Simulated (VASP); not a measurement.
# TiSi11N15 (a cell with a defect) in VASP: further runs, part 2 of 2

VASP 6.6.1. The steps go on from the part before.

## Step 4: Single point, PBE

Contents of INCAR:

```
PREC = Accurate
ENCUT = 520
EDIFF = 1E-6
ISMEAR = -1
SIGMA = 0.01
LREAL = F
LASPH = T
NELM = 120
ALGO = Normal
ISIF = 2
LWAVE = F
LCHARG = F
GGA = PE
NELECT = 128.0
NBANDS = 84
GGA_COMPAT = F
```

Contents of KPOINTS:

```
Automatic mesh
0
Gamma
  1 1 1
  0.25 0.25 0.25
```

Contents of POSCAR:

```
TiSi11N15
1.0
    7.6633883300      0.0000000000      0.0000000000
   -3.8316941700      6.6366889800      0.0000000000
    0.0000000000      0.0000000000      5.8522780000
Si N Ti
11 15 1
Direct
    0.2406199791      0.8315254816      0.3705861205
    0.3974440063      0.2291805454      0.1254564462
    0.8216610704      0.5905455283      0.1272981222
    0.1646007300      0.4102648185      0.3680238704
    0.5793129796      0.7500030535      0.3666444075
    0.7631483342      0.1690865736      0.1269088721
    0.2399427470      0.8307357805      0.8781308748
    0.8837679935      0.6914795938      0.6259318166
    0.1660556320      0.4097826504      0.8795680930
    0.5791296987      0.7507305247      0.8813699554
    0.8059505750      0.1172782094      0.6249245166
    0.3279399396      0.6645676803      0.3723088684
    0.6593087421      0.3278348596      0.1371776939
    0.9747731200      0.6814301550      0.3699651657
    0.3084405016      0.9738466002      0.1241793367
    0.6579351956      0.6837043311      0.1237181487
    0.3169595586      0.3009716149      0.3668299763
    0.0192518926      0.3351472408      0.1232892559
    0.7017985837      0.0150581111      0.3722348802
    0.3278509423      0.6642618048      0.8717478903
    0.9729230012      0.6780704977      0.8821457217
    0.2980062217      0.9680212557      0.6247558643
    0.6581785833      0.6816768141      0.6246121596
    0.3223645734      0.3040907908      0.8823842613
    0.0243457972      0.3330825065      0.6243736200
    0.6993980914      0.0178049627      0.8775915977
    0.4241098994      0.2539445505      0.6225471517
```

Run with:

```
cat potpaw_PBE.64/Si/POTCAR potpaw_PBE.64/N/POTCAR potpaw_PBE.64/Ti_sv/POTCAR > POTCAR
mpirun -np 1 vasp_std > vasp.out
```

It took 11 min on 1 thread of Intel Xeon 8259CL, shared host; peak memory 0.46 GiB.

Results (log left out):

| Item | Value |
| --- | --- |
| Free energy | -240.8961 eV |
| Largest force | 0.176 eV/Å |

Forces in eV/Å, atoms in the order of the input:
```
Si  -0.027 -0.045  0.011
Si  -0.045  0.116  0.015
Si  -0.005 -0.102 -0.029
Si   0.004 -0.001  0.020
Si   0.001 -0.123  0.045
Si   0.040  0.110 -0.085
Si  -0.024 -0.075  0.055
Si   0.090  0.027  0.025
Si  -0.016  0.005  0.003
Si  -0.003 -0.025  0.005
Si   0.105  0.120  0.019
N   -0.009 -0.001  0.047
N    0.085  0.048 -0.146
N    0.011 -0.009  0.073
N    0.026 -0.113 -0.025
N   -0.021  0.015  0.035
N    0.012  0.010 -0.137
N   -0.084 -0.076  0.044
N   -0.041  0.147 -0.007
N   -0.037  0.030  0.065
N    0.057  0.062 -0.152
N   -0.036 -0.062 -0.018
N   -0.078  0.037 -0.020
N   -0.015 -0.044  0.069
N   -0.054 -0.113 -0.020
N    0.009 -0.046  0.070
Ti   0.053  0.107  0.039
```

Levels at points of the mesh, in eV from the Fermi level:
| k point | band 62 | band 63 | band 64 | band 65 | band 66 | band 67 |
| --- | --- | --- | --- | --- | --- | --- |
| (0.25, 0.25, 0.25) | -0.96 | -0.75 | -0.37 | 1.67 | 2.19 | 2.71 |

Caveat: the k points lie up to 1.07 Å⁻¹ apart; the cell carries a net charge on a neutralising background, which shifts energy and pressure; the cell is charged against a uniform background, so pressure and absolute levels hang on convention.

## Step 5: Single point, PBE

Contents of INCAR:

```
SYSTEM = TiSi11N15
PREC = Accurate
ENCUT = 520
EDIFF = 1E-6
ISMEAR = -1
SIGMA = 0.01
LREAL = .FALSE.
LASPH = .TRUE.
NELM = 120
ALGO = Normal
ISIF = 2
LWAVE = .FALSE.
LCHARG = .FALSE.
GGA = PE
NELECT = 128.0
NBANDS = 84
GGA_COMPAT = .FALSE.
```

KPOINTS is that of step 4.

Contents of POSCAR:

```
TiSi11N15
1.0
    7.6633883300      0.0000000000      0.0000000000
   -3.8316941700      6.6366889800      0.0000000000
    0.0000000000      0.0000000000      5.8522780000
Si N Ti
11 15 1
Direct
    0.2689968332      0.8511034670      0.3740780940
    0.3940927053      0.2367186416      0.1255085626
    0.8357386653      0.5939098565      0.1278131353
    0.1457934728      0.4079558358      0.3716393856
    0.5813384033      0.7423087047      0.3651164555
    0.7552846633      0.1579832961      0.1266077927
    0.2679954669      0.8503800641      0.8760822709
    0.8798170451      0.6734915578      0.6263830939
    0.1459350990      0.4071792438      0.8761024340
    0.5816929293      0.7430360252      0.8831114995
    0.7531391807      0.1222597597      0.6246969129
    0.3286142574      0.6633132897      0.3772361805
    0.6591697195      0.3293408817      0.1347104495
    0.9940855889      0.7076081182      0.3747397167
    0.3264097332      0.9844985986      0.1248947846
    0.6519712411      0.6655995201      0.1242483696
    0.2926917838      0.2907439245      0.3652106069
    0.0066933540      0.3502880739      0.1240183737
    0.7126085152      0.0047380554      0.3677504726
    0.3284946109      0.6629560332      0.8658744509
    0.9918945672      0.7034040640      0.8789517518
    0.4279227207      1.0473299293      0.6271000797
    0.6438288661      0.6476961649      0.6246037868
    0.2942061137      0.2909521609      0.8846625194
   -0.0061088431      0.3343833057      0.6241150882
    0.7129776115      0.0064708472      0.8827853017
    0.4339501695      0.3043026434      0.6239703582
```

Run with:

```
cat potpaw_PBE.64/Si/POTCAR potpaw_PBE.64/N/POTCAR potpaw_PBE.64/Ti_sv/POTCAR > POTCAR
mpirun -np 1 vasp_std > vasp.out
```

It took 9.3 min on 1 thread of Intel Xeon 8259CL, shared host; peak memory 0.46 GiB.

It converged, with:

| Quantity | Value |
| --- | --- |
| Free energy | -239.2628 eV |
| Largest force | 3.052 eV/Å |

Forces in eV/Å, atoms in the order of the input:
```
Si   0.213  0.522  0.344
Si  -0.091  0.177  0.054
Si   0.242  0.237 -0.022
Si  -0.103  0.192  0.050
Si  -0.007 -0.202  0.046
Si   0.134  0.114 -0.070
Si   0.280  0.466 -0.295
Si   0.171  0.603  0.023
Si  -0.093  0.239  0.006
Si  -0.052 -0.165  0.016
Si   0.157 -0.105  0.045
N   -0.011  0.035  0.034
N    0.124  0.193 -0.135
N    0.185  0.216  0.066
N    0.068  0.013 -0.012
N    0.085  0.084 -0.003
N    0.069  0.112  0.000
N   -0.076 -0.111 -0.001
N   -0.056  0.044 -0.081
N   -0.013  0.074  0.119
N    0.225  0.337 -0.164
N   -1.381 -2.718 -0.122
N    0.006  0.007 -0.003
N    0.070  0.146 -0.026
N   -0.280 -0.080 -0.013
N   -0.063 -0.070  0.139
Ti   0.198 -0.360  0.003
```

Levels at points of the mesh, in eV from the Fermi level:
```
           k point  band 60  band 61  band 62  band 63  band 64  band 65  band 66  band 67  band 68  band 69
(0.25, 0.25, 0.25)    -1.08    -1.00    -0.88    -0.69    -0.44     1.55     2.39     2.79     2.96     3.32
```

Caveat: the k points lie up to 1.07 Å⁻¹ apart; the cell carries a net charge on a neutralising background, which shifts energy and pressure; the cell is charged against a uniform background, so pressure and absolute levels hang on convention.

## Step 6: Single point, PBE

Contents of INCAR:

```
ALGO     = Normal         # electronic algorithm
EDIFF    = 1E-6           # SCF threshold, eV
ENCUT    = 520            # plane-wave cutoff, eV
GGA      = PE             # functional
GGA_COMPAT= F            
ISIF     = 2              # what is computed and relaxed
ISMEAR   = -1             # smearing method
LASPH    = T              # aspherical terms in the spheres
LCHARG   = T              # write CHGCAR
LELF     = T              # ELF
LREAL    = F              # projectors in reciprocal space
LVHAR    = T            
LWAVE    = F              # write WAVECAR
NBANDS   = 84             # bands
NELECT   = 128.0        
NELM     = 120            # most SCF steps
PREC     = Accurate       # precision mode
SIGMA    = 0.01           # smearing width, eV
```

KPOINTS is that of step 5.

Contents of POSCAR:

```
TiSi11N15
1.0
    7.6633883300      0.0000000000      0.0000000000
   -3.8316941700      6.6366889800      0.0000000000
    0.0000000000      0.0000000000      5.8522780000
Si N Ti
11 15 1
Direct
    0.2425184628      0.8241490624      0.3525801406
    0.3940082775      0.2365004605      0.1245193752
    0.8213565650      0.5832726246      0.1277258189
    0.1462471394      0.4007416964      0.3709446134
    0.5883494469      0.7535424690      0.3656123308
    0.7560171974      0.1606290431      0.1265736180
    0.2419579026      0.8239653864      0.8973095605
    0.8647439186      0.6475974711      0.6266629849
    0.1463080386      0.4004031239      0.8763401192
    0.5895189843      0.7545069560      0.8831048354
    0.7589082609      0.1390713054      0.6255693937
    0.3298210289      0.6642755165      0.3788056548
    0.6561116715      0.3264071899      0.1339288735
    0.9818800545      0.6984579229      0.3736225449
    0.3218042417      0.9800432143      0.1250877009
    0.6480610120      0.6665801295      0.1245403926
    0.2889253780      0.2852877400      0.3571915073
    0.0082773558      0.3571573125      0.1239563466
    0.7170488997      0.0100987104      0.3696652825
    0.3303633699      0.6649050473      0.8649532712
    0.9801184981      0.6934145948      0.8808088064
    0.5729090588      1.2005970182      0.6341291374
    0.6435004068      0.6548470198      0.6247169051
    0.2894310601      0.2853446961      0.8912396164
    0.0061555542      0.3413402386      0.6235607741
    0.7194837621      0.0110986066      0.8820428558
    0.4394243947      0.3315425819      0.6241253406
```

Potentials or basis: VASP PAW PBE potentials, release 64 (Si, N, Ti_sv).

Run with:

```
cat potpaw_PBE.64/Si/POTCAR potpaw_PBE.64/N/POTCAR potpaw_PBE.64/Ti_sv/POTCAR > POTCAR
mpirun -np 1 vasp_std > vasp.out
```

It took 10 min on 1 thread of Intel Xeon 8259CL, shared host; peak memory 0.46 GiB.

Results (log left out):

| Property | Result |
| --- | --- |
| Free energy | -236.7898 eV |
| Largest force | 0.217 eV/Å |

Forces on the atoms (eV/Å):
```
Si  -0.181 -0.023  0.095
Si  -0.126  0.018  0.057
Si   0.045  0.113  0.003
Si  -0.047  0.027  0.088
Si   0.053 -0.108  0.043
Si   0.195  0.054 -0.078
Si  -0.098 -0.106 -0.053
Si   0.094  0.041  0.029
Si  -0.109  0.125 -0.052
Si  -0.042 -0.137  0.007
Si   0.063  0.158  0.049
N    0.091 -0.077  0.029
N    0.015  0.007 -0.140
N    0.018 -0.084 -0.093
N    0.017 -0.076 -0.060
N    0.005  0.026  0.019
N    0.045 -0.054 -0.074
N   -0.144 -0.124 -0.011
N   -0.031  0.117 -0.048
N    0.060 -0.043  0.105
N    0.038  0.080 -0.063
N    0.139  0.091 -0.083
N   -0.054  0.104  0.003
N    0.035 -0.001  0.081
N   -0.093 -0.046  0.041
N   -0.009  0.038  0.108
Ti   0.019 -0.117 -0.003
```

Levels at points of the mesh, in eV from the Fermi level:
| k point | band 60 | band 61 | band 62 | band 63 | band 64 | band 65 | band 66 | band 67 | band 68 | band 69 |
| --- | --- | --- | --- | --- | --- | --- | --- | --- | --- | --- |
| (0.25, 0.25, 0.25) | -1.28 | -1.17 | -0.93 | -0.86 | -0.27 | 0.31 | 2.36 | 2.69 | 3.16 | 3.43 |

Caveat: the k points lie up to 1.07 Å⁻¹ apart; the cell carries a net charge on a neutralising background, which shifts energy and pressure; the cell is charged against a uniform background, so pressure and absolute levels hang on convention.
